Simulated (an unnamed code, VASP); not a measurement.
# Cross-check of MoSe2 between VASP and the unnamed code

Wanted: the spread between two codes on one cell, functional and k mesh. The cell is taken from a series of runs on this material, whose earlier steps may have relaxed, scaled, displaced or heated it; both programs get it as it stands.

Program: the unnamed code. Level of theory: plane waves, with VASP 6.6.1 beside it; LDA. Results are calculated unless marked as measured.

### Step 1. Starting point

It takes space group P6_3/mmc (No. 194, hexagonal). Conventional cell: a = 3.196 Å, b = 3.196 Å, c = 12.112 Å, α = 90.00°, β = 90.00°, γ = 120.00°. Nearest to Se lie 3 Mo at 2.48 Å. Mo has 6 Se at 2.48 Å nearest. Farther neighbours and most contacts between anions are not listed.

### Step 2. The unnamed code: zone-centre phonons, LDA

The unnamed code runs on its PAW soft_1 files.

Second derivatives magnify differences that forces hide, and they need a tight electronic threshold.

File input.yaml:

```yaml
crystal:
  lattice:
    - [3.195577076, 0.0, 0.0]
    - [-1.597788538, 2.7674509276, 0.0]
    - [0.0, 0.0, 12.1117643513]
  atoms:
    - { symbol: Se, position: [0.3333333333, 0.6666666667, 0.6126159071] }
    - { symbol: Se, position: [0.6666666667, 0.3333333333, 0.1126159071] }
    - { symbol: Se, position: [0.3333333333, 0.6666666667, 0.8873840929] }
    - { symbol: Se, position: [0.6666666667, 0.3333333333, 0.3873840929] }
    - { symbol: Mo, position: [0.3333333333, 0.6666666667, 0.25] }
    - { symbol: Mo, position: [0.6666666667, 0.3333333333, 0.75] }
kpoints:
  mp_grid: { grid: [12, 12, 3] }
hamiltonian:
  xc: lda
  pseudopotentials: { kind: paw, paw: { folder: soft_1 }, xc_functional: pbe }
scf:
  occupations: { method: fixed }
output:
  eigenvalues: true
phonons:
  method: dfpt
  dielectric: true
  rigid_motions: translations
```

Run with:

```
$ dft run input.yaml --threads 8 --pin off --max-ram 16384MiB --backend cpu --events-out ev --progress --plain --runs-dir out
```

Numbers of over 12 decimals in the logs are rounded to 6 here.

What it wrote:

```text
Engine: dft, aarch64-unknown-linux-gnu
Pseudopotentials: kind: paw
Pseudopotential: Se, paw, valence charge 16, recommended cutoff 420 eV (normal), soft_1/Se.paw
Pseudopotential: Mo, paw, valence charge 14, recommended cutoff 420 eV (normal), soft_1/Mo.paw
Functional definition: SPW92
  exchange = slater_x
  correlation = pw_c
Crystal: 6 atoms, lattice volume = 107.112 Å³
Basis set: ecut = 420 eV, 2105 PW (Γ), exchange–correlation on 48×48×180 points (8 copies of the dense FFT grid, shifted against one another)
Bands: 56, of which v1, the nominal top of the filled ones, is band 46 counted from 1 (45 counted from 0)
Symmetry: 24 space group operations
k-points: 121 of 432 (irreducible under 2 space group operations, time reversal used)
Non-local potential: Se, projectors of the file, l = 0: 2, l = 1: 2, l = 2: 3, l = 3: 1
Non-local potential: Mo, projectors of the file, l = 0: 3, l = 1: 2, l = 2: 2, l = 3: 1
PAW form: soft (Blöchl's): semilocal exchange-correlation on the pseudo side does not see the compensation charge
PAW frozen core: Se, regenerated for the run's functional, and the local potential with it (the file was generated under x = pbe(κ = 0.804, μ = 0.219515), c = pbe(β = 0.066725))
PAW frozen core: Mo, regenerated for the run's functional, and the local potential with it (the file was generated under x = pbe(κ = 0.804, μ = 0.219515), c = pbe(β = 0.066725))
PAW one-centre angular grid: Se, 590 points (default); XC on 64 Gauss nodes
PAW one-centre angular grid: Mo, 590 points (default); XC on 64 Gauss nodes
Initial density: superposition of atomic densities (chi_scale 0.1, normalization cell, long waves kept (reshape's long-wave potential 0.06 eV rms))
Initial wavefunctions: pseudopotential atomic-orbital guess
Functional: x = slater, c = lda
SCF iter   1: F=—  HF=-31224.837052 eV  |F-HF|=—  |Δ(HF+E_count)|=         —  Δρ=4.62e-2  dr2=6.72e0  ethr=3.10e-3  ⟨swp⟩=4.7  Hψ=20768  notcnv=0  defer=765
preconditioner: auto → Resta (q_TF=auto, 2.660 Å⁻¹)  ε∞=6.5  [insulator: Δε(μ)=0.348 eV  Ē_g=9.142 eV  n_scr=40 (ndim 8)  ℏωp=21.5 eV  f_vac=0.001  ε∞_Penn≈6.5]
SCF iter   2: F=—  HF=-31223.580703 eV  |F-HF|=—  |Δ(HF+E_count)|=    1.26e0  Δρ=2.90e-2  dr2=1.53e0  ethr=3.10e-3  ⟨swp⟩=2.1  Hψ=9459  notcnv=0  defer=470
SCF iter   3: F=—  HF=-31223.169522 eV  |F-HF|=—  |Δ(HF+E_count)|=   4.11e-1  Δρ=1.47e-2  dr2=7.35e-1  ethr=1.66e-3  ⟨swp⟩=2.4  Hψ=9935  notcnv=0  defer=569
SCF iter   4: F=—  HF=-31223.070881 eV  |F-HF|=—  |Δ(HF+E_count)|=   9.86e-2  Δρ=3.56e-3  dr2=1.48e-2  ethr=7.99e-4  ⟨swp⟩=2.0  Hψ=8071  notcnv=0  defer=878
SCF iter   5: F=—  HF=-31223.068065 eV  |F-HF|=—  |Δ(HF+E_count)|=   2.82e-3  Δρ=7.81e-4  dr2=1.84e-3  ethr=1.61e-5  ⟨swp⟩=2.0  Hψ=12159  notcnv=0  defer=965
SCF iter   6: F=—  HF=-31223.067629 eV  |F-HF|=—  |Δ(HF+E_count)|=   4.36e-4  Δρ=4.06e-4  dr2=2.30e-4  ethr=2.00e-6  ⟨swp⟩=2.0  Hψ=11817  notcnv=0  defer=960
SCF iter   7: F=—  HF=-31223.067628 eV  |F-HF|=—  |Δ(HF+E_count)|=   4.75e-7  Δρ=1.20e-4  dr2=4.72e-5  ethr=2.50e-7  ⟨swp⟩=2.0  Hψ=8436  notcnv=0  defer=556
SCF iter   8: F=—  HF=-31223.067627 eV  |F-HF|=—  |Δ(HF+E_count)|=   1.63e-6  Δρ=3.72e-5  dr2=1.90e-6  ethr=5.14e-8  ⟨swp⟩=2.0  Hψ=7572  notcnv=0  defer=251
SCF iter   9: F=—  HF=-31223.067626 eV  |F-HF|=—  |Δ(HF+E_count)|=   3.76e-7  Δρ=6.86e-6  dr2=6.39e-8  ethr=2.06e-9  ⟨swp⟩=2.8  Hψ=11418  notcnv=0  defer=251
SCF iter  10: F=—  HF=-31223.067626 eV  |F-HF|=—  |Δ(HF+E_count)|=   6.89e-9  Δρ=2.08e-6  dr2=2.68e-9  ethr=6.95e-11  ⟨swp⟩=2.0  Hψ=8371  notcnv=0  defer=251
SCF iter  11: F=—  HF=-31223.067626 eV  |F-HF|=—  |Δ(HF+E_count)|=  4.37e-11  Δρ=4.10e-7  dr2=1.28e-10  ethr=2.91e-12  ⟨swp⟩=2.0  Hψ=8691  notcnv=0  defer=251
SCF iter  12: F=-31223.067626 eV  HF=-31223.067626 eV  |F-HF|=7.28e-12  |Δ(HF+E_count)|=  1.09e-11  Δρ=9.38e-8  dr2=2.01e-11  ethr=1.00e-12  ⟨swp⟩=13.1  Hψ=37486  notcnv=0
SCF 1 converged in 12 iterations: F = -31223.067626 eV  dr2 = 2.01e-11
  greatest PAW one-centre occupation: 1.000 electrons in one spin orbital (limit 2), on the Se atom at site 2 (counted from 0), in its partial waves of l = 2
NSCF: frozen V_eff on 4 k-points
DFPT response loops at Γ: preconditioner auto → Resta (q_TF=auto, 2.660 Å⁻¹)  ε∞=11.5 (no band partly filled); β = 1.00, the filter's whole step (`scf.mixing.beta` (0.50) is not read by the response loops at its default; to damp them type it under 1.00, their step now; it binds the ground state too); Broyden in place of MSR1
── the response to a field inside a basis, on 12×12×4 k-points: an SCF that follows is theirs, and a resumed run solves both again ──
Bands: 47, of which v1, the nominal top of the filled ones, is band 46 counted from 1 (45 counted from 0)
k-points: 84 of 576 (irreducible under 8 space group operations)
Initial density: handed on by an earlier stage of this run
Initial wavefunctions: pseudopotential atomic-orbital guess (no wavefunctions were taken with the density)
Eigensolver: Dense (84 Hₖ)
SCF iter   1: F=—  HF=-31222.868151 eV  |F-HF|=—  |Δ(HF+E_count)|=         —  Δρ=5.65e-4  dr2=1.12e-4  ethr=1.00e-1
preconditioner: auto → Resta (q_TF=auto, 2.660 Å⁻¹)  ε∞=10.4  [insulator: Δε(μ)=0.524 eV  Ē_g=7.011 eV  n_scr=40 (ndim 8)  ℏωp=21.5 eV  f_vac=0.011  ε∞_Penn≈10.4]
SCF iter   2: F=—  HF=-31222.868168 eV  |F-HF|=—  |Δ(HF+E_count)|=   1.73e-5  Δρ=3.28e-4  dr2=4.29e-5  ethr=1.22e-7
SCF iter   3: F=—  HF=-31222.868177 eV  |F-HF|=—  |Δ(HF+E_count)|=   9.15e-6  Δρ=5.76e-5  dr2=6.16e-6  ethr=4.66e-8
SCF iter   4: F=—  HF=-31222.868176 eV  |F-HF|=—  |Δ(HF+E_count)|=   1.17e-6  Δρ=2.16e-5  dr2=5.08e-7  ethr=6.70e-9
SCF iter   5: F=-31222.868176 eV  HF=-31222.868176 eV  |F-HF|=2.24e-8  |Δ(HF+E_count)|=   2.50e-8  Δρ=6.79e-6  dr2=3.99e-8  ethr=5.52e-10
SCF 1 converged in 5 iterations: F = -31222.868176 eV  dr2 = 3.99e-8
  greatest PAW one-centre occupation: 1.000 electrons in one spin orbital (limit 2), on the Se atom at site 1 (counted from 0), in its partial waves of l = 2
DFPT response loops at Γ: preconditioner auto → Resta (q_TF=auto, 2.660 Å⁻¹)  ε∞=10.7 (no band partly filled); β = 1.00, the filter's whole step (`scf.mixing.beta` (0.50) is not read by the response loops at its default; to damp them type it under 1.00, their step now; it binds the ground state too); Broyden in place of MSR1
SCF converged after 12 iterations
Free energy (F): -31223.067626 eV
Harris-Foulkes:  -31223.067626 eV  (|F-HF|=7.28e-12)
Internal energy: -31223.067626 eV  (E = F + TS)
E sigma→0 (E₀):  -31223.067626 eV
Fermi energy:    14.223707 eV
--- Per-component energies (eV) ---
  E_band       = -1495.620153
  E_kinetic    = 1303.141386
  E_local      = -11388.236398  (includes V_loc(G=0)·N_el)
  E_nonlocal   = -1093.409494
  E_hartree    = 5798.088816
  E_xc         = -696.179642
  E_vxc        = -809.665629  (∫ρ·V_xc dr)
  E_paw        = -14383.320266  (= ΣΔE_a)
  E_vpaw       = -1103.626349  (= ΣTr[D̂ρ^β])
  E_aug_tail   = -0.001396  (compensation charges beyond the density's cutoff)
  E_ewald      = -10772.965703
  E_core_change = 9.815071  (= ΣΔE_core)
  E_smearing   = -0.000000  (= −TS)
  E_closure    = 0.000000  (closes the sum)
  Σ components = -31223.067626   (vs F -31223.067626, Δ=0.00e0)
--- Band table (eV; the first three rows and the last of 121) ---
  k-point 0: bands = [... 42 lower, 12.6109, 12.6109, 13.8110, 14.2237, 16.6710, 16.6710, 16.7631, 16.7631, ... 6 higher]
  k-point 1: bands = [... 42 lower, 12.5835, 12.5835, 14.0068, 14.1778, 16.6718, 16.6718, 16.6964, 16.6964, ... 6 higher]
  k-point 2: bands = [... 42 lower, 12.5908, 12.6170, 13.8494, 13.9767, 16.4868, 16.5263, 16.5316, 16.5664, ... 6 higher]
  k-point 120: bands = [... 42 lower, 11.6016, 12.0272, 13.0604, 13.2211, 15.2781, 15.6154, 16.1018, 16.3074, ... 6 higher]
--- Phonons (Γ-DFPT): 4 representative perturbations + reference, on 121 of 432 k-points (Σ response iterations 14) ---
  k mesh reduced under 2 symmetry operations, with k and −k counted as one. Each operation leaves every solved perturbation unchanged. A smaller set is not considered because the run solves the response to a homogeneous field
  ASR residual: 1.718e-4 → 0.000e0 eV/Å²; symmetrization residual: 3.330e-5 eV/Å²
  ASR residual per site (eV/Å²): 1.75e-5 1.75e-5 1.75e-5 1.75e-5 1.72e-4 1.72e-4
  Γ frequencies (cm⁻¹): 0.00 0.00 0.00 44.53 44.53 78.45 173.24 173.24 177.97 177.97 248.58 259.66 295.53 295.53 296.21 296.21 360.16 366.48
  ε∞ (high-frequency dielectric tensor):
       17.680768     0.000000     0.000000
        0.000000    17.680768     0.000000
        0.000000     0.000000    12.032543
  ε⁰ (static dielectric tensor: ions relaxed, cell fixed):
       18.342514     0.000000    -0.000000
        0.000000    18.342514     0.000000
       -0.000000     0.000000    12.307202
  ε⁰ − ε∞ (ionic part):
        0.661746     0.000000    -0.000000
        0.000000     0.661746     0.000000
       -0.000000     0.000000     0.274659
  softest optical mode at Γ: 44.53 cm⁻¹; the repairs (sum rule, projections) moved no ω² at Γ by more than (1.60 cm⁻¹)²
  Born effective charges Z* (e; rows j = field, columns β = displacement):
    site 0:
         0.97108   -0.00000    0.00000
         0.00000    0.97108   -0.00000
         0.00000   -0.00000    0.76069
    site 1:
         0.97108    0.00000    0.00000
         0.00000    0.97108    0.00000
         0.00000    0.00000    0.76069
    site 2:
         0.97108   -0.00000   -0.00000
        -0.00000    0.97108    0.00000
        -0.00000    0.00000    0.76069
    site 3:
         0.97108    0.00000   -0.00000
        -0.00000    0.97108   -0.00000
         0.00000   -0.00000    0.76069
    site 4:
        -1.94216    0.00000    0.00000
        -0.00000   -1.94216   -0.00000
        -0.00000    0.00000   -1.52138
    site 5:
[...]
Z* charge neutrality: 2.910e-2 e pre-enforcement
  solved inside a basis spanned on kpoints, on 12×12×4 k-points, its susceptibility summed on 16×16×4: ε∞ is read to err by 9.6e-2, Z* by 3.0e-2 e (field_mesh: kpoints solves on kpoints); Z* is corrected for what the basis lacks
  optical modes at Γ without the LO–TO term, one row a degenerate level:
      ω (cm⁻¹)  modes    IR ((D/Å)²/amu)
[...]
optical modes at Γ + LO–TO along q̂ = [1.0000, 0.0000, 0.0000]:
      ω (cm⁻¹)  modes    IR ((D/Å)²/amu)
[...]
optical modes at Γ + LO–TO along q̂ = [0.0000, 1.0000, 0.0000]:
      ω (cm⁻¹)  modes    IR ((D/Å)²/amu)
[...]
optical modes at Γ + LO–TO along q̂ = [0.0000, 0.0000, 1.0000]:
      ω (cm⁻¹)  modes    IR ((D/Å)²/amu)
[...]
173.24      2             0.0000
        177.97      2             0.0000
        248.58      1             0.0000
        259.66      1             0.0000
        295.53      2             0.0000
        296.21      2             5.8317
        364.25      1             1.7893
        366.48      1             0.0000
```

Run time: 2.3 min. Hardware: 8 threads of Arm Neoverse V1, shared host; peak memory 3.1 GiB.

In the SCF lines HF is the Harris–Foulkes energy and dr2 the Hartree energy of the density residual, in eV; the loop may stop once dr2 is under the threshold and the program's other checks hold. Hψ counts applications of the Hamiltonian.

[end of part 1 of 3]

[Lines on the potential files, build, host, timing and source positions are cut from VASP's logs without a mark.]

[Logs are printed without paths, hosts, clocks, repeated set-up lines and the standing remarks that a program may print on its own settings, such as how far it seeks lower states.]

[Hosts, paths, dates, database ids (printed as entryN), source tags and the programs' standing remarks are cut or masked in the printed files.]

[VASP runs that did not converge can be left out without a line of their own.]
